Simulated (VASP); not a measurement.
# TaO3 (Pm-3m) in VASP: single point with PBEsol

Aim: the single point of TaO3 with PBEsol.

All numbers are computed with VASP 6.6.1; they aren't measurements. Logs are shortened: lines on timing, memory, paths and dates and some standing lists are left out, and cuts for length are marked.

## Step 1: The cell of the first run

It takes space group Pm-3m (No. 221, cubic). The conventional cell has a = 3.960 Å, b = 3.960 Å, c = 3.960 Å, α = 90.00°, β = 90.00°, γ = 90.00°. Ta (site symmetry m-3m) has 6 O at 1.98 Å within 2.6 Å. Within 2.6 Å of O (site symmetry 4/mmm) lie 2 Ta at 1.98 Å.

## Step 2: Single point, PBEsol

File INCAR:

```
SYSTEM = TaO3
  ALGO = Normal
  EDIFF = 1E-6
  ENCUT = 600
  GGA = PS
  GGA_COMPAT = .False.
  ISIF = 2
  ISMEAR = 0
  LASPH = .True.
  LCHARG = .False.
  LREAL = .False.
  LWAVE = .False.
  NBANDS = 22
  NELM = 120
  PREC = Accurate
  SIGMA = 0.02
```

File KPOINTS:

```
k-points
0
Gamma
  9 9 9
  0 0 0
```

File POSCAR:

```
TaO3
1.0
    3.9603443700      0.0000000000      0.0000000000
    0.0000000000      3.9603443700      0.0000000000
    0.0000000000      0.0000000000      3.9603443700
Ta O
1 3
Direct
    0.5000000000      0.5000000000      0.5000000000
    0.5000000000      0.0000000000      0.5000000000
    0.5000000000      0.5000000000      0.0000000000
    0.0000000000      0.5000000000      0.5000000000
```

Potentials or basis: VASP PAW PBE potentials, release 64 (Ta_pv, O).

On the command line:

```console
$ cat potpaw_PBE.64/Ta_pv/POTCAR potpaw_PBE.64/O/POTCAR > POTCAR
$ mpirun -np 1 vasp_std > vasp.out
```

OUTCAR:

```text
SYSTEM = TaO3
   EDIFF = 1E-6
   ENCUT = 600
   GGA = PS
   ISIF = 2
   ISMEAR = 0
   LASPH = .True.
   LREAL = .False.
   NELM = 120
   PREC = Accurate

 ion  position               nearest neighbor table
   1  0.500  0.500  0.500-   2 1.98   3 1.98   4 1.98   3 1.98   2 1.98   4 1.98
   2  0.500  0.000  0.500-   1 1.98   1 1.98
   3  0.500  0.500  0.000-   1 1.98   1 1.98
   4  0.000  0.500  0.500-   1 1.98   1 1.98

  LATTYP: Found a simple cubic cell.
 ALAT       =     3.9603443700

  Lattice vectors:

 A1 = (   3.9603443700,   0.0000000000,   0.0000000000)
 A2 = (   0.0000000000,   3.9603443700,   0.0000000000)
 A3 = (   0.0000000000,   0.0000000000,   3.9603443700)

Analysis of symmetry for initial positions (statically):
=====================================================================
 Subroutine PRICEL returns:
 Original cell was already a primitive cell.

 Routine SETGRP: Setting up the symmetry group for a
 simple cubic supercell.

 Subroutine GETGRP returns: Found 48 space group operations
 (whereof 48 operations were pure point group operations)
 out of a pool of 48 trial point group operations.

The static configuration has the point symmetry O_h .

Analysis of symmetry for dynamics (positions and initial velocities):
=====================================================================
 Subroutine PRICEL returns:
 Original cell was already a primitive cell.

 Routine SETGRP: Setting up the symmetry group for a
 simple cubic supercell.

 Subroutine GETGRP returns: Found 48 space group operations
 (whereof 48 operations were pure point group operations)
 out of a pool of 48 trial point group operations.

The dynamic configuration has the point symmetry O_h .

 Subroutine INISYM returns: Found 48 space group operations
 (whereof 48 operations are pure point group operations),
 and found     1 'primitive' translations

----------------------------------------------------------------------------------------

                                     Primitive cell

  volume of cell :      62.1153

  direct lattice vectors                    reciprocal lattice vectors
     3.960344370  0.000000000  0.000000000     0.252503294  0.000000000  0.000000000
     0.000000000  3.960344370  0.000000000     0.000000000  0.252503294  0.000000000
     0.000000000  0.000000000  3.960344370     0.000000000  0.000000000  0.252503294

  length of vectors
     3.960344370  3.960344370  3.960344370     0.252503294  0.252503294  0.252503294

  position of ions in fractional coordinates (direct lattice)
     0.500000000  0.500000000  0.500000000
     0.500000000  0.000000000  0.500000000
     0.500000000  0.500000000  0.000000000
     0.000000000  0.500000000  0.500000000

  ion indices of the primitive-cell ions
   primitive index   ion index
                 1           1
                 2           2
                 3           3
                 4           4

----------------------------------------------------------------------------------------

 KPOINTS: k-points

Automatic generation of k-mesh.
 Grid dimensions read from file:
 generate k-points for:    9    9    9

 Generating k-lattice:

  Cartesian coordinates                     Fractional coordinates (reciprocal lattice)
     0.028055922  0.000000000  0.000000000     0.111111111  0.000000000  0.000000000
     0.000000000  0.028055922  0.000000000     0.000000000  0.111111111  0.000000000
     0.000000000  0.000000000  0.028055922     0.000000000  0.000000000  0.111111111

  Length of vectors
     0.028055922  0.028055922  0.028055922

  Shift w.r.t. Gamma in fractional coordinates (k-lattice)
     0.000000000  0.000000000  0.000000000

 Subroutine IBZKPT returns following result:
 ===========================================

 Found     35 irreducible k-points:

 Following reciprocal coordinates:
            Coordinates               Weight
  0.000000  0.000000  0.000000      1.000000
  0.111111  0.000000  0.000000      6.000000
  0.222222  0.000000  0.000000      6.000000
  0.333333  0.000000  0.000000      6.000000
  0.444444  0.000000  0.000000      6.000000
  0.111111  0.111111  0.000000     12.000000
[... 16 lines left out ...]
  0.333333  0.333333  0.111111     24.000000
  0.444444  0.333333  0.111111     48.000000
 [... further k-points ...]
   k-points           NKPTS =     35   k-points in BZ     NKDIM =     35   number of bands    NBANDS=     22
   number of dos      NEDOS =    301   number of ions     NIONS =      4
   total plane-waves  NPLWV =  32768
   dimension x,y,z NGX =    32 NGY =   32 NGZ =   32
   dimension x,y,z NGXF=    64 NGYF=   64 NGZF=   64
   ions per type =               1   3
   NGX,Y,Z   is equivalent  to a cutoff of  13.43, 13.43, 13.43 a.u.
   NGXF,Y,Z  is equivalent  to a cutoff of  26.87, 26.87, 26.87 a.u.
 SYSTEM =  TaO3
   PREC   = accura    normal or accurate (medium, high low for compatibility)
   ISTART =      0    job   : 0-new  1-cont  2-samecut
   ICHARG =      2    charge: 1-file 2-atom 10-const
   ISPIN  =      1    spin polarized calculation?
   LNONCOLLINEAR =      F non collinear calculations
   LSORBIT =      F    spin-orbit coupling
   LASPH  =      T    aspherical Exc in radial PAW
   ENCUT  =  600.0 eV  44.10 Ry    6.64 a.u.   7.91  7.91  7.91*2*pi/ulx,y,z
   NELM   =    120;   NELMIN=  2; NELMDL= -5     # of ELM steps
   EDIFF  = 0.1E-05   stopping-criterion for ELM
   LREAL  =      F    real-space projection
   EDIFFG = 0.1E-04   stopping-criterion for IOM
   NSW    =      0    number of steps for IOM
   IBRION =     -1    ionic relax: 0-MD 1-quasi-New 2-CG
   NFREE  =      0    steps in history (QN), initial steepest desc. (CG)
   ISIF   =      2    stress and relaxation
   ISYM   =      2    0-nonsym 1-usesym 2-fastsym
   POTIM  = 0.5000    time-step for ionic-motion
   TEBEG  =    0.0;   TEEND  =   0.0 temperature during run
   PSTRESS=    0.0 pullay stress
   NELECT =      29.0000    total number of electrons
   NUPDOWN=      -1.0000    fix difference up-down
   EMIN   =  10.00;   EMAX   =-10.00  energy-range for DOS
   EFERMI =   0.00;   METHOD = LEGACY
   ISMEAR =     0;   SIGMA  =   0.02  broadening in eV -4-tet -1-fermi 0-gaus
   EFERMI_NEDOS =   21; number of points for ismear=-14 and -15
   IALGO  =     38    algorithm
   IMIX   =      4    mixing-type and parameters
     AMIX     =   0.40;   BMIX     =  1.00
     AMIX_MAG =   1.60;   BMIX_MAG =  1.00
  volume/ion in A,a.u.               =      15.53       104.79
  Fermi-wavevector in a.u.,A,eV,Ry     =   1.270012  2.399975 21.945257  1.612931
  Thomas-Fermi vector in A             =   2.403022
   LORBIT       =      0    0 simple, 1 ext, 2 COOP (PROOUT), +10 PAW based schemes
   GGA     = PS    functional components
   LHFCALC =     F    Hartree Fock is set to
   AEXX    =    0.0000 exact exchange contribution
   IVDW    =     0    specifies the selected vdW correction
   LEPSILON=     F    determine dielectric tensor
   LRPA    =     F    only Hartree local field effects (RPA)
 non-spin polarized calculation
 Gauss-broadening in eV      SIGMA  =   0.02
  energy-cutoff  :      600.00
  volume of cell :       62.12
 maximum number of plane-waves:      2103
 NGX is ok and might be reduce to    32
   NGX = 15   NGY = 15   NGZ = 15

 number of electron      28.9999984 magnetization

 Free energy of the ion-electron system (eV)
  ---------------------------------------------------
  ext. energy  EPLUGINS =         0.00000000
  ---------------------------------------------------
  free energy    TOTEN  =       -37.13690947 eV

  energy without entropy =      -37.13602644  energy(sigma->0) =      -37.13646795

 E-fermi :  -1.0590     XC(G=0):  -9.2668

 val. band max:       -1.0622846518   @ k =   0.3333   0.3333   0.1111
 cond. band min:      -1.0489474507   @ k =   0.3333   0.3333   0.2222
 fundamental gap:      0.0133372011
 Fermi energy:        -1.0589659769

 k-point     1 :       0.0000    0.0000    0.0000
  band No.  band energies     occupation
      1     -34.7011      2.00000
      2     -34.7011      2.00000
      3     -34.7011      2.00000
      4     -18.3288      2.00000
      5     -17.6255      2.00000
      6     -17.6255      2.00000
[... 14 lines left out ...]
     21       6.2983      0.00000
     22      12.9523      0.00000

 k-point     2 :       0.1111    0.0000    0.0000
  band No.  band energies     occupation
      1     -34.7128      2.00000
      2     -34.7007      2.00000
      3     -34.7007      2.00000
      4     -18.2760      2.00000
      5     -17.6236      2.00000
      6     -17.5516      2.00000
[... 14 lines left out ...]
     21       6.8246      0.00000
     22      12.6386      0.00000

 k-point     3 :       0.2222    0.0000    0.0000
  band No.  band energies     occupation
      1     -34.7421      2.00000
      2     -34.6996      2.00000
      3     -34.6996      2.00000
      4     -18.1779      2.00000
      5     -17.6189      2.00000
      6     -17.3112      2.00000
[... 14 lines left out ...]
     21       7.8962      0.00000
     22      11.7812      0.00000

 k-point     4 :       0.3333    0.0000    0.0000
  band No.  band energies     occupation
      1     -34.7752      2.00000
      2     -34.6983      2.00000
      3     -34.6983      2.00000
      4     -18.1108      2.00000
      5     -17.6135      2.00000
      6     -16.9552      2.00000
[... 14 lines left out ...]
     21       8.6535      0.00000
     22      11.0169      0.00000

 k-point     5 :       0.4444    0.0000    0.0000
  band No.  band energies     occupation
      1     -34.7966      2.00000
      2     -34.6976      2.00000
      3     -34.6976      2.00000
      4     -18.0817      2.00000
      5     -17.6100      2.00000
      6     -16.6797      2.00000
[... 417 lines left out ...]
 k-point    22 :       0.4444    0.2222    0.1111
  band No.  band energies     occupation
      1     -34.7945      2.00000
      2     -34.7380      2.00000
      3     -34.7077      2.00000
      4     -17.7930      2.00000
      5     -17.3043      2.00000
      6     -16.6672      2.00000
[... 14 lines left out ...]
     21       9.5459      0.00000
     22      11.1568      0.00000

 k-point    23 :       0.3333    0.3333    0.1111
  band No.  band energies     occupation
      1     -34.7720      2.00000
      2     -34.7717      2.00000
      3     -34.7073      2.00000
      4     -17.7517      2.00000
      5     -16.9945      2.00000
      6     -16.8956      2.00000
[... 14 lines left out ...]
     21      10.6050      0.00000
     22      11.7211      0.00000

 k-point    24 :       0.4444    0.3333    0.1111
  band No.  band energies     occupation
      1     -34.7931      2.00000
      2     -34.7710      2.00000
      3     -34.7065      2.00000
      4     -17.7285      2.00000
      5     -16.9429      2.00000
      6     -16.6591      2.00000
[... 14 lines left out ...]
     21      10.5823      0.00000
     22      11.6176      0.00000

 [... further k-points ...]

------------------------ aborting loop because EDIFF is reached ----------------------------------------

  FORCE on cell =-STRESS in cart. coord.  units (eV):
  Direction    XX          YY          ZZ          XY          YZ          ZX
  --------------------------------------------------------------------------------------
  -------------------------------------------------------------------------------------
  Total       -2.0124581     -2.0124581     -2.0124581      0.0000000      0.0000000      0.0000000
  in kB      -51.9085122    -51.9085122    -51.9085122      0.0000000      0.0000000      0.0000000
  external PRESSURE =     -51.9085122 kB  Pullay stress =       0.0000000 kB

 VOLUME and BASIS-vectors are now :
 -----------------------------------------------------------------------------
  energy-cutoff  :      600.00
  volume of cell :       62.12
      direct lattice vectors                 reciprocal lattice vectors
     3.960344370  0.000000000  0.000000000     0.252503294  0.000000000  0.000000000
     0.000000000  3.960344370  0.000000000     0.000000000  0.252503294  0.000000000
     0.000000000  0.000000000  3.960344370     0.000000000  0.000000000  0.252503294

 POSITION                                       TOTAL-FORCE (eV/Angst)
 -----------------------------------------------------------------------------------
      1.98017      1.98017      1.98017         0.000000      0.000000      0.000000
      1.98017      0.00000      1.98017         0.000000      0.000000      0.000000
      1.98017      1.98017      0.00000         0.000000      0.000000      0.000000
      0.00000      1.98017      1.98017         0.000000      0.000000      0.000000
 -----------------------------------------------------------------------------------
    total drift:                                0.000000     -0.000000     -0.000000

  FREE ENERGIE OF THE ION-ELECTRON SYSTEM (eV)
  ---------------------------------------------------
  free  energy   TOTEN  =       -37.1369094699 eV

  energy  without entropy=      -37.1360264354  energy(sigma->0) =      -37.13646795
```

Run time: 32 s. Hardware: 1 thread of Intel Xeon (Emerald Rapids), shared host; peak memory 0.21 GiB.

What came out:

| Item | Value |
| --- | --- |
| Free energy | -37.1369 eV |
| Pressure | -5.2 GPa |
| Band gap on the k mesh | zero (an odd number of electrons rules out a gap without spin polarisation) |

Levels at points of the mesh, in eV from the Fermi level:
| k point | band 11 | band 12 | band 13 | band 14 | band 15 | band 16 | band 17 | band 18 | band 19 | band 20 |
| --- | --- | --- | --- | --- | --- | --- | --- | --- | --- | --- |
| (0.00, 0.00, 0.00) | -0.64 | -0.64 | -0.44 | -0.44 | -0.44 | 2.90 | 2.90 | 2.90 | 6.85 | 7.36 |

Caveat: the cell stands under tension; the PAW data sets were made with another functional, which shifts forces and pressure a little; spin-orbit coupling is left out, which moves the levels of the heavy elements; an odd number of electrons without spin polarisation forces a metal; a magnetic or distorted state may lie lower.
